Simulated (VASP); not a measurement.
Runs of VASP 6.6.1 on RbIO3. All rows change the cell; the cell of one of them follows. The structure is trigonal, space group R3m (No. 160). The conventional cell has a = 6.280 Å, b = 6.280 Å, c = 8.102 Å, α = 90.00°, β = 90.00°, γ = 120.00°. Rb (site symmetry 3m) is surrounded by 12 O at 3.12 to 3.43 Å. Around I (site symmetry 3m) lie 3 O at 1.81 Å. O (site symmetry m) has 1 I at 1.81 Å as nearest neighbours. The cell comes from a database or a generator and needn't be the stable form of this composition.

```tsv
cell	gap on the mesh (eV)	pressure (GPa)	largest force (eV/Å)
strain -0.015 along x and y, +0.030 along z, atoms carried along	2.70	-1.6	(a)
strain +0.015 along x and y, +0.030 along z, atoms carried along	(b)	-6.5	1.26
strain +0.030 along x and y, -0.015 along z, atoms carried along	2.71	-6.5	0.83
strain +0.030 along x and y, +0.030 along z, atoms carried along	2.63	-8.4	1.90
```

Alike in all rows: task single point; level LDA; potentials or basis VASP PAW LDA potentials, release 64 (Rb_sv, I, O); no spin polarisation; k mesh 6 × 6 × 6; cutoff (eV) 520; smearing gaussian 0.05 eV.

Q: Fill in the values left out.

A: (a) 0.51; (b) 2.66.

Caveats: spin-orbit coupling is left out, which moves the levels of the heavy elements; forces of over 1 eV/Å show positions far from the minimum, so gaps and moduli don't describe the material at rest (some runs).

A k mesh can miss the band edges, and the runs leave out spin-orbit coupling on I, Rb.

Run times: 4 timed runs behind this (LDA single point; inputs of 5 atoms) needed 41 to 52 s of wall time each, on one MPI rank of AMD EPYC 9R45 (Zen 5). Launch command: `mpirun -np 1 vasp_std > vasp.out`. The hosts were shared with other jobs.
